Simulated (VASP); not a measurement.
# Li5Mg (P-62m) in VASP: single point with r2SCAN

Aim: the single point of Li5Mg with r2SCAN.

Everything below comes from runs of VASP 6.6.1. Logs are shortened: lines on timing, memory, paths and dates and some standing lists are left out, and cuts for length are marked.

### Step 1. The cell of the first run

Symmetry: P-62m, No. 189, hexagonal system. Conventional cell: a = 5.274 Å, b = 5.274 Å, c = 5.053 Å, α = 90.00°, β = 90.00°, γ = 120.00°. Li (site symmetry m2m) has 10 Li at 3.04 to 3.08 Å and 2 Mg at 3.07 Å within 4.0 Å. Within 4.0 Å of Li (site symmetry -6) lie 9 Li at 3.05 to 3.08 Å and 3 Mg at 3.05 Å. Mg (site symmetry -62m) has 12 Li at 3.05 to 3.07 Å within 4.0 Å.

### Step 2. Single point, r2SCAN

The input, POSCAR:

```
Li5Mg
1.0
    5.2741255200      0.0000000000      0.0000000000
   -2.6370627600      4.5675266800      0.0000000000
    0.0000000000      0.0000000000      5.0531989800
Li Mg
5 1
Direct
    0.3322508100      0.0000000000      0.0000000000
    0.6666666667      0.3333333333      0.5000000000
    0.6677491900      0.6677491900      0.0000000000
    0.3333333333      0.6666666667      0.5000000000
    0.0000000000      0.3322508100      0.0000000000
    0.0000000000      0.0000000000      0.5000000000
```

The input, INCAR.step1:

```
SYSTEM = Li5Mg
PREC     = Accurate       ! precision mode
ENCUT    = 520            ! plane-wave cutoff, eV
ISMEAR   = -1             ! smearing method
SIGMA    = 0.01           ! smearing width, eV
LREAL    = .False.        ! projectors in reciprocal space
LASPH    = .True.         ! aspherical terms in the spheres
NELM     = 60             ! most SCF steps
NBANDS   = 18             ! bands
GGA      = PE             ! functional
ALGO     = Normal         ! electronic algorithm
EDIFF    = 1E-4           ! SCF threshold, eV
LWAVE    = .True.         ! write WAVECAR
LCHARG   = .False.        ! write CHGCAR
```

The input, INCAR.step2:

```
SYSTEM = Li5Mg
PREC     = Accurate       ! precision mode
ENCUT    = 520            ! plane-wave cutoff, eV
EDIFF    = 1E-6           ! SCF threshold, eV
ISMEAR   = -1             ! smearing method
SIGMA    = 0.01           ! smearing width, eV
LREAL    = .False.        ! projectors in reciprocal space
LASPH    = .True.         ! aspherical terms in the spheres
NELM     = 60             ! most SCF steps
ALGO     = Normal         ! electronic algorithm
ISIF     = 2              ! what is computed and relaxed
LWAVE    = .False.        ! write WAVECAR
LCHARG   = .False.        ! write CHGCAR
METAGGA  = R2SCAN         ! meta-GGA
LMIXTAU  = .True.       
NBANDS   = 18             ! bands
ISTART   = 1
```

The input, KPOINTS:

```
Automatic mesh
0
Gamma
  3 3 3
  0 0 0
```

Potentials or basis: VASP PAW PBE potentials, release 64 (Li_sv, Mg).

Run with:

```sh
cat potpaw_PBE.64/Li_sv/POTCAR potpaw_PBE.64/Mg/POTCAR > POTCAR
cp INCAR.step1 INCAR
mpirun -np 1 vasp_std > vasp.out
cp INCAR.step2 INCAR
mpirun -np 1 vasp_std > vasp.out
```

OUTCAR:

```text
SYSTEM = Li5Mg
   PREC = Accurate
   ENCUT = 520
   EDIFF = 1E-6
   ISMEAR = -1
   LREAL = .False.
   LASPH = .True.
   NELM = 60
   ISIF = 2
   METAGGA = R2SCAN
   ISTART = 1

 ion  position               nearest neighbor table
   1  0.332  0.000  0.000-   6 3.07   6 3.07
   2  0.667  0.333  0.500-   6 3.05   6 3.05   6 3.05
   3  0.668  0.668  0.000-   6 3.07   6 3.07
   4  0.333  0.667  0.500-   6 3.05   6 3.05   6 3.05
   5  0.000  0.332  0.000-   6 3.07   6 3.07
   6  0.000  0.000  0.500-   4 3.05   2 3.05   4 3.05   2 3.05   2 3.05   4 3.05   3 3.07   5 3.07
                             3 3.07   5 3.07   1 3.07   1 3.07

  LATTYP: Found a hexagonal cell.
 ALAT       =     5.2741255200
 C/A-ratio  =     0.9581112472

  Lattice vectors:

 A1 = (   5.2741255200,   0.0000000000,   0.0000000000)
 A2 = (  -2.6370627600,   4.5675266800,   0.0000000000)
 A3 = (   0.0000000000,   0.0000000000,   5.0531989800)

Analysis of symmetry for initial positions (statically):
=====================================================================
 Subroutine PRICEL returns:
 Original cell was already a primitive cell.

 Routine SETGRP: Setting up the symmetry group for a
 hexagonal supercell.

 Subroutine GETGRP returns: Found 12 space group operations
 (whereof 12 operations were pure point group operations)
 out of a pool of 24 trial point group operations.

The static configuration has the point symmetry D_3h.

Analysis of symmetry for dynamics (positions and initial velocities):
=====================================================================
 Subroutine PRICEL returns:
 Original cell was already a primitive cell.

 Routine SETGRP: Setting up the symmetry group for a
 hexagonal supercell.

 Subroutine GETGRP returns: Found 12 space group operations
 (whereof 12 operations were pure point group operations)
 out of a pool of 24 trial point group operations.

The dynamic configuration has the point symmetry D_3h.

 Subroutine INISYM returns: Found 12 space group operations
 (whereof 12 operations are pure point group operations),
 and found     1 'primitive' translations

----------------------------------------------------------------------------------------

                                     Primitive cell

  volume of cell :     121.7301

  direct lattice vectors                    reciprocal lattice vectors
     5.274125520  0.000000000  0.000000000     0.189604892  0.109468436  0.000000000
    -2.637062760  4.567526680  0.000000000     0.000000000  0.218936871  0.000000000
     0.000000000  0.000000000  5.053198980     0.000000000  0.000000000  0.197894443

  length of vectors
     5.274125520  5.274125517  5.053198980     0.218936871  0.218936871  0.197894443

  position of ions in fractional coordinates (direct lattice)
     0.332250810  0.000000000  0.000000000
     0.666666667  0.333333333  0.500000000
     0.667749190  0.667749190  0.000000000
     0.333333333  0.666666667  0.500000000
     0.000000000  0.332250810  0.000000000
     0.000000000  0.000000000  0.500000000

  ion indices of the primitive-cell ions
   primitive index   ion index
                 1           1
                 2           2
                 3           3
                 4           4
                 5           5
                 6           6

----------------------------------------------------------------------------------------

 KPOINTS: Automatic mesh

Automatic generation of k-mesh.
 Grid dimensions read from file:
 generate k-points for:    3    3    3

 Generating k-lattice:

  Cartesian coordinates                     Fractional coordinates (reciprocal lattice)
     0.063201631  0.036489479  0.000000000     0.333333333  0.000000000  0.000000000
     0.000000000  0.072978957  0.000000000     0.000000000  0.333333333  0.000000000
     0.000000000  0.000000000  0.065964814     0.000000000  0.000000000  0.333333333

  Length of vectors
     0.072978957  0.072978957  0.065964814

  Shift w.r.t. Gamma in fractional coordinates (k-lattice)
     0.000000000  0.000000000  0.000000000

 Subroutine IBZKPT returns following result:
 ===========================================

 Found      6 irreducible k-points:

 Following reciprocal coordinates:
            Coordinates               Weight
  0.000000  0.000000  0.000000      1.000000
  0.333333  0.000000  0.000000      6.000000
  0.333333  0.333333  0.000000      2.000000
  0.000000  0.000000  0.333333      2.000000
  0.333333  0.000000  0.333333     12.000000
  0.333333  0.333333  0.333333      4.000000
   k-points           NKPTS =      6   k-points in BZ     NKDIM =      6   number of bands    NBANDS=     18
   number of dos      NEDOS =    301   number of ions     NIONS =      6
   total plane-waves  NPLWV =  64000
   dimension x,y,z NGX =    40 NGY =   40 NGZ =   40
   dimension x,y,z NGXF=    80 NGYF=   80 NGZF=   80
   ions per type =               5   1
   NGX,Y,Z   is equivalent  to a cutoff of  12.61, 12.61, 13.16 a.u.
   NGXF,Y,Z  is equivalent  to a cutoff of  25.22, 25.22, 26.32 a.u.
 SYSTEM =  Li5Mg
   PREC   = accura    normal or accurate (medium, high low for compatibility)
   ISTART =      1    job   : 0-new  1-cont  2-samecut
   ICHARG =      0    charge: 1-file 2-atom 10-const
   ISPIN  =      1    spin polarized calculation?
   LNONCOLLINEAR =      F non collinear calculations
   LSORBIT =      F    spin-orbit coupling
   LASPH  =      T    aspherical Exc in radial PAW
   ENCUT  =  520.0 eV  38.22 Ry    6.18 a.u.   9.81  9.81  9.40*2*pi/ulx,y,z
   NELM   =     60;   NELMIN=  2; NELMDL=  0     # of ELM steps
   EDIFF  = 0.1E-05   stopping-criterion for ELM
   LREAL  =      F    real-space projection
   EDIFFG = 0.1E-04   stopping-criterion for IOM
   NSW    =      0    number of steps for IOM
   IBRION =     -1    ionic relax: 0-MD 1-quasi-New 2-CG
   NFREE  =      0    steps in history (QN), initial steepest desc. (CG)
   ISIF   =      2    stress and relaxation
   ISYM   =      2    0-nonsym 1-usesym 2-fastsym
   POTIM  = 0.5000    time-step for ionic-motion
   TEBEG  =    0.0;   TEEND  =   0.0 temperature during run
   PSTRESS=    0.0 pullay stress
   NELECT =      17.0000    total number of electrons
   NUPDOWN=      -1.0000    fix difference up-down
   EMIN   =  10.00;   EMAX   =-10.00  energy-range for DOS
   EFERMI =   0.00;   METHOD = LEGACY
   ISMEAR =    -1;   SIGMA  =   0.01  broadening in eV -4-tet -1-fermi 0-gaus
   EFERMI_NEDOS =   21; number of points for ismear=-14 and -15
   IALGO  =     38    algorithm
   IMIX   =      4    mixing-type and parameters
     AMIX     =   0.40;   BMIX     =  1.00
     AMIX_MAG =   1.60;   BMIX_MAG =  1.00
  volume/ion in A,a.u.               =      20.29       136.91
  Fermi-wavevector in a.u.,A,eV,Ry     =   0.849360  1.605058  9.815412  0.721412
  Thomas-Fermi vector in A             =   1.965169
   LORBIT       =      0    0 simple, 1 ext, 2 COOP (PROOUT), +10 PAW based schemes
   METAGGA = R2SCAN    functional components
   LHFCALC =     F    Hartree Fock is set to
   AEXX    =    0.0000 exact exchange contribution
   IVDW    =     0    specifies the selected vdW correction
   LEPSILON=     F    determine dielectric tensor
   LRPA    =     F    only Hartree local field effects (RPA)
 non-spin polarized calculation
  energy-cutoff  :      520.00
  volume of cell :      121.73
 maximum number of plane-waves:      3284
 NGX is ok and might be reduce to    40
   NGX = 19   NGY = 19   NGZ = 19

 number of electron      17.0000021 magnetization

 Free energy of the ion-electron system (eV)
  ---------------------------------------------------
  ext. energy  EPLUGINS =         0.00000000
  ---------------------------------------------------
  free energy    TOTEN  =       -16.04930255 eV

  energy without entropy =      -16.04342199  energy(sigma->0) =      -16.04636227

 E-fermi :   1.2281     XC(G=0):  -7.8232

 val. band max:        0.9855180307   @ k =   0.3333   0.3333   0.3333
 cond. band min:       1.2332213492   @ k =   0.3333   0.0000   0.3333
 fundamental gap:      0.2477033186
 Fermi energy:         1.2281130927

 k-point     1 :       0.0000    0.0000    0.0000
  band No.  band energies     occupation
      1     -47.0316      2.00000
      2     -47.0159      2.00000
      3     -47.0159      2.00000
      4     -46.9358      2.00000
      5     -46.9261      2.00000
      6      -3.6966      2.00000
[... 10 lines left out ...]
     17       7.5092      0.00000
     18       7.5092      0.00000

 k-point     2 :       0.3333    0.0000    0.0000
  band No.  band energies     occupation
      1     -47.0271      2.00000
      2     -47.0191      2.00000
      3     -47.0173      2.00000
      4     -46.9337      2.00000
      5     -46.9282      2.00000
      6      -3.0607      2.00000
[... 10 lines left out ...]
     17       7.0404      0.00000
     18       7.4019      0.00000

 k-point     3 :       0.3333    0.3333    0.0000
  band No.  band energies     occupation
      1     -47.0212      2.00000
      2     -47.0212      2.00000
      3     -47.0211      2.00000
      4     -46.9309      2.00000
      5     -46.9309      2.00000
      6      -2.3070      2.00000
[... 10 lines left out ...]
     17       7.2148      0.00000
     18      10.4456      0.00000

 k-point     4 :       0.0000    0.0000    0.3333
  band No.  band energies     occupation
      1     -47.0312      2.00000
      2     -47.0159      2.00000
      3     -47.0159      2.00000
      4     -46.9362      2.00000
      5     -46.9260      2.00000
      6      -3.1896      2.00000
[... 10 lines left out ...]
     17       6.6193      0.00000
     18       7.4262      0.00000

 k-point     5 :       0.3333    0.0000    0.3333
  band No.  band energies     occupation
      1     -47.0269      2.00000
      2     -47.0190      2.00000
      3     -47.0173      2.00000
      4     -46.9341      2.00000
      5     -46.9282      2.00000
      6      -2.5469      2.00000
[... 10 lines left out ...]
     17       7.8374      0.00000
     18       8.9036      0.00000

 k-point     6 :       0.3333    0.3333    0.3333
  band No.  band energies     occupation
      1     -47.0212      2.00000
      2     -47.0209      2.00000
      3     -47.0209      2.00000
      4     -46.9311      2.00000
      5     -46.9311      2.00000
      6      -1.7951      2.00000
[... 10 lines left out ...]
     17       7.6993      0.00000
     18       9.0429      0.00000

------------------------ aborting loop because EDIFF is reached ----------------------------------------

  FORCE on cell =-STRESS in cart. coord.  units (eV):
  Direction    XX          YY          ZZ          XY          YZ          ZX
  --------------------------------------------------------------------------------------
  -------------------------------------------------------------------------------------
  Total        0.3027346      0.3027346     -0.5352943      0.0000000      0.0000000      0.0000000
  in kB        3.9845072      3.9845072     -7.0453928      0.0000000      0.0000000      0.0000000
  external PRESSURE =       0.3078739 kB  Pullay stress =       0.0000000 kB

 VOLUME and BASIS-vectors are now :
 -----------------------------------------------------------------------------
  energy-cutoff  :      520.00
  volume of cell :      121.73
      direct lattice vectors                 reciprocal lattice vectors
     5.274125520  0.000000000  0.000000000     0.189604892  0.109468436  0.000000000
    -2.637062760  4.567526680  0.000000000     0.000000000  0.218936871  0.000000000
     0.000000000  0.000000000  5.053198980     0.000000000  0.000000000  0.197894443

 POSITION                                       TOTAL-FORCE (eV/Angst)
 -----------------------------------------------------------------------------------
      1.75233      0.00000      0.00000         0.099636     -0.000000      0.000000
      2.63706      1.52251      2.52660         0.000000     -0.000000      0.000000
      1.76090      3.04996      0.00000        -0.049818     -0.086287      0.000000
     -0.00000      3.04502      2.52660         0.000000     -0.000000      0.000000
     -0.87617      1.51756      0.00000        -0.049818      0.086287     -0.000000
      0.00000      0.00000      2.52660         0.000000     -0.000000      0.000000
 -----------------------------------------------------------------------------------
    total drift:                                0.000001      0.000002     -0.000000

  FREE ENERGIE OF THE ION-ELECTRON SYSTEM (eV)
  ---------------------------------------------------
  free  energy   TOTEN  =       -16.0493025539 eV

  energy  without entropy=      -16.0434219907  energy(sigma->0) =      -16.04636227
```

Wall time 2.4 min (1 thread of Intel Xeon 8259CL, shared host); peak memory 0.26 GiB.

What came out:

```
Free energy   : -16.0493 eV
Largest force : 0.100 eV/Å
```

Forces in eV/Å, atoms in the order of the input:
```
Li   0.100  0.000  0.000
Li   0.000  0.000  0.000
Li  -0.050 -0.086  0.000
Li   0.000  0.000  0.000
Li  -0.050  0.086  0.000
Mg   0.000  0.000  0.000
```

Levels at points of the mesh, in eV from the Fermi level:
| k point | band 6 | band 7 | band 8 | band 9 | band 10 | band 11 |
| --- | --- | --- | --- | --- | --- | --- |
| (0.00, 0.00, 0.00) | -4.92 | -0.65 | 0.87 | 0.87 | 1.33 | 1.77 |

Caveat: the k points lie up to 0.46 Å⁻¹ apart; the cutoff is under 1.25 times the usual one of these potentials, so pressure, stress and relaxed cells hold a basis-set (Pulay) error; the PAW data sets were made with another functional, which shifts forces and pressure a little.
